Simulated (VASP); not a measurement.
# ZnPt3 (P4/mmm) in VASP: notebook

The runs below take ZnPt3 through single point, with PBEsol.

Program: VASP 6.6.1. These are calculated values, not measurements. Logs are shortened: lines on timing, memory, paths and dates and some standing lists are left out, and cuts for length are marked.

## 1. The cell of the first run

Symmetry: P4/mmm, No. 123, tetragonal system. The conventional cell has a = 3.739 Å, b = 3.739 Å, c = 4.051 Å, α = 90.00°, β = 90.00°, γ = 90.00°. Zn (site symmetry 4/mmm) has 12 Pt at 2.64 to 2.76 Å within 3.5 Å. Pt (site symmetry mmm) has 8 Pt at 2.64 to 2.76 Å and 4 Zn at 2.76 Å within 3.5 Å. Within 3.5 Å of Pt (site symmetry 4/mmm) lie 4 Zn at 2.64 Å and 8 Pt at 2.76 Å.

## 2. Single point, PBEsol (14.15 Å³/atom)

Input file INCAR:

```
SYSTEM = ZnPt3
PREC = Accurate ; ENCUT = 520
EDIFF = 1E-7 ; ISMEAR = 0
SIGMA = 0.15 ; LREAL = .False.
LASPH = .True. ; NELM = 60
ALGO = Fast ; ISIF = 2
LWAVE = .False. ; LCHARG = .False.
GGA = PS ; NBANDS = 29
```

Input file KPOINTS:

```
regular mesh
0
Gamma
  12 12 12
  0 0 0
```

Input file POSCAR:

```
ZnPt3
1.0
    3.7385519710      0.0000000000      0.0000000000
    0.0000000000      3.7385519710      0.0000000000
    0.0000000000      0.0000000000      4.0507210606
Zn Pt
1 3
Direct
    0.0000000000      0.0000000000      0.0000000000
    0.0000000000      0.5000000000      0.5000000000
    0.5000000000      0.0000000000      0.5000000000
    0.5000000000      0.5000000000      0.0000000000
```

Potentials or basis: VASP PAW PBE potentials, release 64 (Zn, Pt).

The run is started by

```console
cat potpaw_PBE.64/Zn/POTCAR potpaw_PBE.64/Pt/POTCAR > POTCAR
mpirun -np 1 vasp_std > vasp.out
```

OUTCAR:

```text
SYSTEM = ZnPt3
   PREC = Accurate
   ENCUT = 520
   EDIFF = 1E-7
   ISMEAR = 0
   LREAL = .False.
   LASPH = .True.
   NELM = 60
   ISIF = 2
   GGA = PS

 ion  position               nearest neighbor table
   1  0.000  0.000  0.000-   4 2.64   4 2.64   4 2.64   4 2.64   3 2.76   2 2.76   3 2.76   2 2.76
                             3 2.76   2 2.76   3 2.76   2 2.76
   2  0.000  0.500  0.500-   3 2.64   3 2.64   3 2.64   3 2.64   4 2.76   1 2.76   1 2.76   1 2.76
                             4 2.76   4 2.76   4 2.76   1 2.76
   3  0.500  0.000  0.500-   2 2.64   2 2.64   2 2.64   2 2.64   4 2.76   1 2.76   4 2.76   4 2.76
                             1 2.76   4 2.76   1 2.76   1 2.76
   4  0.500  0.500  0.000-   1 2.64   1 2.64   1 2.64   1 2.64   3 2.76   2 2.76   3 2.76   3 2.76
                             3 2.76   2 2.76   2 2.76   2 2.76

  LATTYP: Found a simple tetragonal cell.
 ALAT       =     3.7385519710
 C/A-ratio  =     1.0835000000

  Lattice vectors:

 A1 = (   3.7385519710,   0.0000000000,   0.0000000000)
 A2 = (   0.0000000000,   3.7385519710,   0.0000000000)
 A3 = (   0.0000000000,   0.0000000000,   4.0507210606)

Analysis of symmetry for initial positions (statically):
=====================================================================
 Subroutine PRICEL returns:
 Original cell was already a primitive cell.

 Routine SETGRP: Setting up the symmetry group for a
 simple tetragonal supercell.

 Subroutine GETGRP returns: Found 16 space group operations
 (whereof 16 operations were pure point group operations)
 out of a pool of 16 trial point group operations.

The static configuration has the point symmetry D_4h.

Analysis of symmetry for dynamics (positions and initial velocities):
=====================================================================
 Subroutine PRICEL returns:
 Original cell was already a primitive cell.

 Routine SETGRP: Setting up the symmetry group for a
 simple tetragonal supercell.

 Subroutine GETGRP returns: Found 16 space group operations
 (whereof 16 operations were pure point group operations)
 out of a pool of 16 trial point group operations.

The dynamic configuration has the point symmetry D_4h.

 Subroutine INISYM returns: Found 16 space group operations
 (whereof 16 operations are pure point group operations),
 and found     1 'primitive' translations

----------------------------------------------------------------------------------------

                                     Primitive cell

  volume of cell :      56.6160

  direct lattice vectors                    reciprocal lattice vectors
     3.738551971  0.000000000  0.000000000     0.267483242  0.000000000  0.000000000
     0.000000000  3.738551971  0.000000000     0.000000000  0.267483242  0.000000000
     0.000000000  0.000000000  4.050721061     0.000000000  0.000000000  0.246869628

  length of vectors
     3.738551971  3.738551971  4.050721061     0.267483242  0.267483242  0.246869628

  position of ions in fractional coordinates (direct lattice)
     0.000000000  0.000000000  0.000000000
     0.000000000  0.500000000  0.500000000
     0.500000000  0.000000000  0.500000000
     0.500000000  0.500000000  0.000000000

  ion indices of the primitive-cell ions
   primitive index   ion index
                 1           1
                 2           2
                 3           3
                 4           4

----------------------------------------------------------------------------------------

 KPOINTS: regular mesh

Automatic generation of k-mesh.
 Grid dimensions read from file:
 generate k-points for:   12   12   12

 Generating k-lattice:

  Cartesian coordinates                     Fractional coordinates (reciprocal lattice)
     0.022290270  0.000000000  0.000000000     0.083333333  0.000000000  0.000000000
     0.000000000  0.022290270  0.000000000     0.000000000  0.083333333  0.000000000
     0.000000000  0.000000000  0.020572469     0.000000000  0.000000000  0.083333333

  Length of vectors
     0.022290270  0.022290270  0.020572469

  Shift w.r.t. Gamma in fractional coordinates (k-lattice)
     0.000000000  0.000000000  0.000000000

 Subroutine IBZKPT returns following result:
 ===========================================

 Found    196 irreducible k-points:

 Following reciprocal coordinates:
            Coordinates               Weight
  0.000000  0.000000  0.000000      1.000000
  0.083333  0.000000  0.000000      4.000000
  0.166667  0.000000  0.000000      4.000000
  0.250000  0.000000  0.000000      4.000000
  0.333333  0.000000  0.000000      4.000000
  0.416667  0.000000  0.000000      4.000000
[... 16 lines left out ...]
  0.333333  0.333333  0.000000      4.000000
  0.416667  0.333333  0.000000      8.000000
 [... further k-points ...]
   k-points           NKPTS =    196   k-points in BZ     NKDIM =    196   number of bands    NBANDS=     29
   number of dos      NEDOS =    301   number of ions     NIONS =      4
   total plane-waves  NPLWV =  23520
   dimension x,y,z NGX =    28 NGY =   28 NGZ =   30
   dimension x,y,z NGXF=    56 NGYF=   56 NGZF=   60
   ions per type =               1   3
   NGX,Y,Z   is equivalent  to a cutoff of  12.45, 12.45, 12.31 a.u.
   NGXF,Y,Z  is equivalent  to a cutoff of  24.90, 24.90, 24.62 a.u.
 SYSTEM =  ZnPt3
   PREC   = accura    normal or accurate (medium, high low for compatibility)
   ISTART =      0    job   : 0-new  1-cont  2-samecut
   ICHARG =      2    charge: 1-file 2-atom 10-const
   ISPIN  =      1    spin polarized calculation?
   LNONCOLLINEAR =      F non collinear calculations
   LSORBIT =      F    spin-orbit coupling
   LASPH  =      T    aspherical Exc in radial PAW
   ENCUT  =  520.0 eV  38.22 Ry    6.18 a.u.   6.95  6.95  7.53*2*pi/ulx,y,z
   NELM   =     60;   NELMIN=  2; NELMDL= -5     # of ELM steps
   EDIFF  = 0.1E-06   stopping-criterion for ELM
   LREAL  =      F    real-space projection
   EDIFFG = 0.1E-05   stopping-criterion for IOM
   NSW    =      0    number of steps for IOM
   IBRION =     -1    ionic relax: 0-MD 1-quasi-New 2-CG
   NFREE  =      0    steps in history (QN), initial steepest desc. (CG)
   ISIF   =      2    stress and relaxation
   ISYM   =      2    0-nonsym 1-usesym 2-fastsym
   POTIM  = 0.5000    time-step for ionic-motion
   TEBEG  =    0.0;   TEEND  =   0.0 temperature during run
   PSTRESS=    0.0 pullay stress
   NELECT =      42.0000    total number of electrons
   NUPDOWN=      -1.0000    fix difference up-down
   EMIN   =  10.00;   EMAX   =-10.00  energy-range for DOS
   EFERMI =   0.00;   METHOD = LEGACY
   ISMEAR =     0;   SIGMA  =   0.15  broadening in eV -4-tet -1-fermi 0-gaus
   EFERMI_NEDOS =   21; number of points for ismear=-14 and -15
   IALGO  =     68    algorithm
   IMIX   =      4    mixing-type and parameters
     AMIX     =   0.40;   BMIX     =  1.00
     AMIX_MAG =   1.60;   BMIX_MAG =  1.00
  volume/ion in A,a.u.               =      14.15        95.52
  Fermi-wavevector in a.u.,A,eV,Ry     =   1.481989  2.800552 29.882343  2.196290
  Thomas-Fermi vector in A             =   2.595830
   LORBIT       =      0    0 simple, 1 ext, 2 COOP (PROOUT), +10 PAW based schemes
   GGA     = PS    functional components
   LHFCALC =     F    Hartree Fock is set to
   AEXX    =    0.0000 exact exchange contribution
   IVDW    =     0    specifies the selected vdW correction
   LEPSILON=     F    determine dielectric tensor
   LRPA    =     F    only Hartree local field effects (RPA)
 non-spin polarized calculation
 RMM-DIIS sequential band-by-band and
 Gauss-broadening in eV      SIGMA  =   0.15
  energy-cutoff  :      520.00
  volume of cell :       56.62
 maximum number of plane-waves:      1543
 NGX is ok and might be reduce to    28
   NGX = 13   NGY = 13   NGZ = 15

 number of electron      42.0000034 magnetization

 Free energy of the ion-electron system (eV)
  ---------------------------------------------------
  ext. energy  EPLUGINS =         0.00000000
  ---------------------------------------------------
  free energy    TOTEN  =       -23.63599791 eV

  energy without entropy =      -23.59850297  energy(sigma->0) =      -23.61725044

 E-fermi :   9.7319     XC(G=0): -13.5419

 val. band max:        9.7299391962   @ k =   0.2500   0.0000   0.3333
 cond. band min:       9.7352403164   @ k =   0.4167   0.2500   0.4167
 fundamental gap:      0.0053011202
 Fermi energy:         9.7319367348

 k-point     1 :       0.0000    0.0000    0.0000
  band No.  band energies     occupation
      1      -0.8997      2.00000
      2       1.9981      2.00000
      3       2.0370      2.00000
      4       2.1834      2.00000
      5       2.2772      2.00000
      6       2.3322      2.00000
[... 21 lines left out ...]
     28      19.2730      0.00000
     29      19.9737      0.00000

 k-point     2 :       0.0833    0.0000    0.0000
  band No.  band energies     occupation
      1      -0.8019      2.00000
      2       2.0448      2.00000
      3       2.0685      2.00000
      4       2.2467      2.00000
      5       2.3093      2.00000
      6       2.3536      2.00000
[... 21 lines left out ...]
     28      19.3581      0.00000
     29      20.1687      0.00000

 k-point     3 :       0.1667    0.0000    0.0000
  band No.  band energies     occupation
      1      -0.5125      2.00000
      2       2.1449      2.00000
      3       2.1739      2.00000
      4       2.4006      2.00000
      5       2.4141      2.00000
      6       2.4341      2.00000
[... 21 lines left out ...]
     28      19.7784      0.00000
     29      20.5636      0.00000

 k-point     4 :       0.2500    0.0000    0.0000
  band No.  band energies     occupation
      1      -0.0460      2.00000
      2       2.2508      2.00000
      3       2.3347      2.00000
      4       2.5018      2.00000
      5       2.5358      2.00000
      6       2.5483      2.00000
[... 597 lines left out ...]
     28      18.3411      0.00000
     29      22.0479      0.00000

 k-point    23 :       0.3333    0.3333    0.0000
  band No.  band energies     occupation
      1       1.7063      2.00000
      2       2.5754      2.00000
      3       2.7100      2.00000
      4       2.7894      2.00000
      5       2.8067      2.00000
      6       2.8623      2.00000
[... 21 lines left out ...]
     28      19.4103      0.00000
     29      20.5751      0.00000

 k-point    24 :       0.4167    0.3333    0.0000
  band No.  band energies     occupation
      1       2.1978      2.00000
      2       2.6549      2.00000
      3       2.7498      2.00000
      4       2.8052      2.00000
      5       2.8425      2.00000
      6       2.9488      2.00000
[... 21 lines left out ...]
     28      19.6414      0.00000
     29      20.1828      0.00000

 [... further k-points ...]

------------------------ aborting loop because EDIFF is reached ----------------------------------------

  FORCE on cell =-STRESS in cart. coord.  units (eV):
  Direction    XX          YY          ZZ          XY          YZ          ZX
  --------------------------------------------------------------------------------------
  -------------------------------------------------------------------------------------
  Total        4.2250582      4.2250582      0.1960070      0.0000000      0.0000000      0.0000000
  in kB      119.5650067    119.5650067      5.5468064      0.0000000      0.0000000      0.0000000
  external PRESSURE =      81.5589399 kB  Pullay stress =       0.0000000 kB

 VOLUME and BASIS-vectors are now :
 -----------------------------------------------------------------------------
  energy-cutoff  :      520.00
  volume of cell :       56.62
      direct lattice vectors                 reciprocal lattice vectors
     3.738551971  0.000000000  0.000000000     0.267483242  0.000000000  0.000000000
     0.000000000  3.738551971  0.000000000     0.000000000  0.267483242  0.000000000
     0.000000000  0.000000000  4.050721061     0.000000000  0.000000000  0.246869628

 POSITION                                       TOTAL-FORCE (eV/Angst)
 -----------------------------------------------------------------------------------
      0.00000      0.00000      0.00000         0.000000      0.000000      0.000000
      0.00000      1.86928      2.02536         0.000000      0.000000      0.000000
      1.86928      0.00000      2.02536         0.000000      0.000000      0.000000
      1.86928      1.86928      0.00000         0.000000      0.000000      0.000000
 -----------------------------------------------------------------------------------
    total drift:                                0.000000      0.000000      0.000000

  FREE ENERGIE OF THE ION-ELECTRON SYSTEM (eV)
  ---------------------------------------------------
  free  energy   TOTEN  =       -23.6359979065 eV

  energy  without entropy=      -23.5985029664  energy(sigma->0) =      -23.61725044
```

Wall time 3.3 min (1 thread of Intel Xeon Platinum 8488C (Sapphire Rapids), shared host); peak memory 0.37 GiB.

What came out:

```
Free energy            : -23.6360 eV
Pressure               : 8.2 GPa
Band gap on the k mesh : zero (bands 21 and 22 overlap by 1.32 eV)
```

Stress tensor (GPa, compression positive):
```
11.96  0.00  0.00
 0.00 11.96  0.00
 0.00  0.00  0.55
```

Levels at points of the mesh, in eV from the Fermi level:
| k point | band 19 | band 20 | band 21 | band 22 | band 23 | band 24 |
| --- | --- | --- | --- | --- | --- | --- |
| (0.00, 0.00, 0.00) | 0.31 | 0.56 | 0.56 | 1.38 | 1.57 | 1.57 |
| (0.50, 0.00, 0.00) | -2.06 | -1.77 | -0.88 | 0.55 | 4.83 | 6.52 |
| (0.50, 0.50, 0.00) | -1.35 | -1.11 | -1.00 | 0.34 | 2.61 | 2.61 |
| (0.00, 0.00, 0.50) | -1.73 | -1.73 | -0.21 | 1.38 | 5.92 | 6.81 |
| (0.50, 0.00, 0.50) | -1.81 | -1.54 | -1.50 | -0.06 | 1.85 | 1.86 |
| (0.50, 0.50, 0.50) | -1.24 | -1.04 | -0.42 | 0.12 | 0.46 | 0.46 |

Caveat: the cell stands under pressure; the PAW data sets were made with another functional, which shifts forces and pressure a little; spin-orbit coupling is left out, which moves the levels of the heavy elements.

(Part 1 of 2 ends here.)
